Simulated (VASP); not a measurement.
# Cd16S16O (a cell with a defect) in VASP: further runs, part 2 of 2

VASP 6.6.1.

### Step 4. Single point, PBE

INCAR reads:

```
  ALGO = Normal
  EDIFF = 1E-7
  ENCUT = 520
  GGA = PE
  ISIF = 2
  ISMEAR = -1
  LASPH = T
  LCHARG = F
  LREAL = Auto
  LWAVE = F
  NBANDS = 169
  NELECT = 296.0
  NELM = 60
  PREC = Accurate
  SIGMA = 0.01
```

KPOINTS reads:

```
Automatic mesh
0
Gamma
  1 1 1
  0.25 0.25 0.25
```

POSCAR reads:

```
Cd16S16O
1.0
    8.3277842500     -0.0000000600      0.0000000000
   -4.1638920700      7.2120727400      0.0000000000
    0.0000000000      0.0000000000     13.5350132800
Cd S O
16 16 1
Direct
    0.3255887348      0.1426779868      0.2504799907
    0.1403039720      0.2596203721     -0.0105411792
    0.3590895029      0.1609590007      0.7504775053
    0.1747685234      0.3374332315      0.5016958506
    0.3392834885      0.6581884559      0.2341755368
    0.1092159471      0.8132664794     -0.0223110974
    0.3371626629      0.6660878493      0.7612716579
    0.1580549107      0.8223061834      0.5053554702
    0.8428664282      0.1528804673      0.2571503203
    0.6721893532      0.2942972314      0.0142364101
    0.8798490818      0.1473441951      0.7723742699
    0.6654059781      0.3334023556      0.5080620800
    0.8298478928      0.6590632431      0.2433184905
    0.6885173898      0.8888028827     -0.0302546434
    0.8238998288      0.6580016897      0.7735785539
    0.6603786070      0.8274255203      0.5030130270
    0.3330543876      0.1566347236      0.4410090243
    0.1673515801      0.3175675139      0.1847345066
    0.3575854531      0.1514029407      0.9407738091
    0.1986704458      0.3405586855      0.6874955205
    0.3328073192      0.6648216391      0.4316597907
    0.1594380968      0.8184330944      0.1824452587
    0.3510558085      0.7062373335      0.9456063127
    0.1572255269      0.8220168075      0.6937807009
    0.8380239253      0.1642995146      0.4447367635
    0.6651596354      0.3153914446      0.2012417678
    0.9521977390      0.3781996044      0.9167565442
    0.6914284407      0.3302787045      0.6928085556
    0.8294442072      0.6606365772      0.4365330035
    0.6742195172      0.8356267689      0.1810769557
    0.7623003279      0.6225331063      0.9594650357
    0.6683568151      0.8284576786      0.6893500440
   -0.0523388653      0.0083744298     -0.1053104249
```

Potentials or basis: VASP PAW PBE potentials, release 64 (Cd, S, O).

Launch:

```bash
$ cat potpaw_PBE.64/Cd/POTCAR potpaw_PBE.64/S/POTCAR potpaw_PBE.64/O/POTCAR > POTCAR
$ mpirun -np 1 vasp_std > vasp.out
```

OUTCAR:

```text
EDIFF = 1E-7
   ENCUT = 520
   GGA = PE
   ISIF = 2
   ISMEAR = -1
   LASPH = T
   LREAL = Auto
   NELECT = 296.0
   NELM = 60
   PREC = Accurate

 ion  position               nearest neighbor table
   1  0.326  0.143  0.250-  22 2.51  26 2.54  18 2.56  17 2.58
   2  0.140  0.260  0.989-  33 2.29  27 2.44  19 2.48  18 2.68  23 3.28  14 3.48  11 3.49   6 3.60

   3  0.359  0.161  0.750-  28 2.52  24 2.58  19 2.58  20 2.60
   4  0.175  0.337  0.502-  20 2.52  21 2.54  25 2.55  17 2.58
   5  0.339  0.658  0.234-  30 2.52  18 2.55  22 2.55  21 2.67
   6  0.109  0.813  0.978-  31 2.52  19 2.58  23 2.61  22 2.80  33 2.81  27 3.28  15 3.45   2 3.60

   7  0.337  0.666  0.761-  23 2.51  20 2.56  32 2.58  24 2.59
   8  0.158  0.822  0.505-  29 2.55  24 2.55  17 2.56  21 2.60
   9  0.843  0.153  0.257-  30 2.51  18 2.54  25 2.54  26 2.57
  10  0.672  0.294  0.014-  27 2.46  19 2.48  26 2.54  31 2.56  14 3.50
  11  0.880  0.147  0.772-  33 2.25  20 2.59  27 2.59  32 2.60  28 2.89  14 3.30   2 3.49
  12  0.665  0.333  0.508-  28 2.51  29 2.55  17 2.56  25 2.61
  13  0.830  0.659  0.243-  22 2.52  30 2.54  26 2.54  29 2.62
  14  0.689  0.889  0.970-  33 2.13  23 2.46  31 2.58  30 2.89  11 3.30   2 3.48  10 3.50  15 3.77

  15  0.824  0.658  0.774-  31 2.56  32 2.61  28 2.62  24 2.64   6 3.45  14 3.77
  16  0.660  0.827  0.503-  32 2.52  21 2.55  25 2.56  29 2.58
  17  0.333  0.157  0.441-   8 2.56  12 2.56   1 2.58   4 2.58
  18  0.167  0.318  0.185-   9 2.54   5 2.55   1 2.56   2 2.68
  19  0.358  0.151  0.941-  10 2.48   2 2.48   6 2.58   3 2.58
  20  0.199  0.341  0.687-   4 2.52   7 2.56  11 2.59   3 2.60
  21  0.333  0.665  0.432-   4 2.54  16 2.55   8 2.60   5 2.67
[... 10 lines left out ...]
  32  0.668  0.828  0.689-  16 2.52   7 2.58  11 2.60  15 2.61
  33  0.948  0.008  0.895-  14 2.13  11 2.25   2 2.29   6 2.81

  LATTYP: Found a hexagonal cell.
 ALAT       =     8.3277842500
 C/A-ratio  =     1.6252838539

  Lattice vectors:

 A1 = (   8.3277842500,  -0.0000000600,   0.0000000000)
 A2 = (  -4.1638920700,   7.2120727400,   0.0000000000)
 A3 = (   0.0000000000,   0.0000000000,  13.5350132800)

Analysis of symmetry for initial positions (statically):
[... 194 lines left out ...]
   LHFCALC =     F    Hartree Fock is set to
   AEXX    =    0.0000 exact exchange contribution
   IVDW    =     0    specifies the selected vdW correction
   LEPSILON=     F    determine dielectric tensor
   LRPA    =     F    only Hartree local field effects (RPA)
 non-spin polarized calculation
  energy-cutoff  :      520.00
  volume of cell :      812.92
 maximum number of plane-waves:     21888
 NGX is ok and might be reduce to    64
   NGX = 31   NGY = 31   NGZ = 51

 number of electron     296.0000005 magnetization

 Free energy of the ion-electron system (eV)
  ---------------------------------------------------
  ext. energy  EPLUGINS =         0.00000000
  ---------------------------------------------------
  free energy    TOTEN  =       -98.51598153 eV

  energy without entropy =      -98.51598153  energy(sigma->0) =      -98.51598153

 E-fermi :   2.4405     XC(G=0):  -9.2118

 val. band max:        2.1514917560   @ k =   0.5000   0.2500   0.2500
 cond. band min:       3.7891778726   @ k =   0.2500   0.5000   0.2500
 fundamental gap:      1.6376861166
 Fermi energy:         2.4405127535

 k-point     1 :       0.2500    0.2500    0.2500
  band No.  band energies     occupation
      1     -14.2868      2.00000
      2     -11.0810      2.00000
      3     -10.9715      2.00000
      4     -10.9370      2.00000
      5     -10.9040      2.00000
      6     -10.8304      2.00000
[... 967 lines left out ...]
    159       5.3663      0.00000
    160       5.4661      0.00000
 [bands above 160 left out]

------------------------ aborting loop because EDIFF is reached ----------------------------------------

  FORCE on cell =-STRESS in cart. coord.  units (eV):
  Direction    XX          YY          ZZ          XY          YZ          ZX
  --------------------------------------------------------------------------------------
  -------------------------------------------------------------------------------------
  Total       20.5978185     21.2435233     17.7859339     -0.7711515     -0.3268231     -0.3465502
  in kB       40.5960296     41.8686426     35.0541150     -1.5198547     -0.6441323     -0.6830123
  external PRESSURE =      39.1729291 kB  Pullay stress =       0.0000000 kB

 VOLUME and BASIS-vectors are now :
 -----------------------------------------------------------------------------
  energy-cutoff  :      520.00
  volume of cell :      812.92
      direct lattice vectors                 reciprocal lattice vectors
     8.327784250 -0.000000060  0.000000000     0.120079961  0.069328196  0.000000000
    -4.163892070  7.212072740  0.000000000     0.000000001  0.138656395  0.000000000
     0.000000000  0.000000000 13.535013280     0.000000000  0.000000000  0.073882454

 POSITION                                       TOTAL-FORCE (eV/Angst)
 -----------------------------------------------------------------------------------
      2.11734      1.02900      3.39025        -0.079144      0.052776     -0.004787
      0.08739      1.87240     13.39234         0.023032      0.143445      0.038010
      2.32020      1.16085     10.15772        -0.106754      0.019088      0.020706
      0.05040      2.43359      6.79046         0.086449     -0.045426      0.002536
      0.08485      4.74690      3.16957        -0.094441      0.062347      0.011073
     -2.47683      5.86534     13.23303         0.044196     -0.018724     -0.007858
[... 25 lines left out ...]
      2.11632      5.97490      9.33036         0.032341     -0.019161      0.042512
      7.85705      0.06040     12.10964         0.104123      0.023568     -0.048603
 -----------------------------------------------------------------------------------
    total drift:                               -0.000442      0.006997      0.003534

  FREE ENERGIE OF THE ION-ELECTRON SYSTEM (eV)
  ---------------------------------------------------
  free  energy   TOTEN  =       -98.5159815291 eV

  energy  without entropy=      -98.5159815291  energy(sigma->0) =      -98.51598153
```

OSZICAR:

```text
N       E                     dE             d eps       ncg     rms          rms(c)
DAV:   1     0.226918992786E+04    0.22692E+04   -0.14430E+05  2036   0.162E+03
DAV:   2     0.761117763782E+02   -0.21931E+04   -0.21383E+04  2226   0.401E+02
DAV:   3    -0.106643422982E+03   -0.18276E+03   -0.18148E+03  2280   0.108E+02
[... 11 lines left out ...]
DAV:  15    -0.985159751121E+02   -0.15083E-04   -0.34361E-05  2304   0.208E-02    0.149E-02
DAV:  16    -0.985159798263E+02   -0.47142E-05   -0.12974E-05  2224   0.112E-02    0.949E-03
DAV:  17    -0.985159813351E+02   -0.15087E-05   -0.34797E-06  2304   0.533E-03    0.343E-03
DAV:  18    -0.985159814508E+02   -0.11568E-06   -0.49461E-07  1704   0.218E-03    0.165E-03
DAV:  19    -0.985159815532E+02   -0.10245E-06   -0.21976E-07  1592   0.121E-03    0.838E-04
DAV:  20    -0.985159815291E+02    0.24062E-07   -0.24179E-08  1176   0.551E-04
   1 F= -.98515982E+02 E0= -.98515982E+02  d E =-.486790E-13
```

Run time: 28 min. Hardware: 1 thread of Intel Xeon Platinum 8259CL at 2.50GHz (Skylake/Cascade Lake), shared host; peak memory 1.2 GiB.

Results:

* Free energy: -98.5160 eV
* Largest force: 0.258 eV/Å

Forces on the atoms (eV/Å):
```
Cd  -0.079  0.053 -0.005
Cd   0.023  0.143  0.038
Cd  -0.107  0.019  0.021
Cd   0.086 -0.045  0.003
Cd  -0.094  0.062  0.011
Cd   0.044 -0.019 -0.008
Cd  -0.046  0.033  0.004
Cd   0.083 -0.034  0.009
Cd  -0.079  0.060  0.005
Cd   0.015  0.023 -0.062
Cd  -0.117  0.112 -0.035
Cd   0.082 -0.057  0.013
Cd  -0.075  0.037  0.007
Cd  -0.047 -0.109  0.123
Cd  -0.058  0.019  0.007
Cd   0.092 -0.050 -0.009
S   -0.055  0.025  0.003
S    0.093 -0.063 -0.002
S    0.095 -0.032 -0.031
S    0.062 -0.066 -0.013
S   -0.063  0.037 -0.037
S    0.062 -0.015 -0.055
S    0.091  0.009  0.096
S    0.044  0.024 -0.030
S   -0.076  0.027  0.017
S    0.090 -0.051  0.038
S   -0.201 -0.148 -0.064
S    0.107 -0.075 -0.013
S   -0.076  0.054 -0.024
S    0.017 -0.037 -0.026
S   -0.051  0.059  0.025
S    0.032 -0.019  0.043
O    0.104  0.024 -0.049
```

Caveat: the k points lie up to 0.87 Å⁻¹ apart; the cell carries a net charge on a neutralising background, which shifts energy and pressure; the cell is charged against a uniform background, so pressure and absolute levels hang on convention.
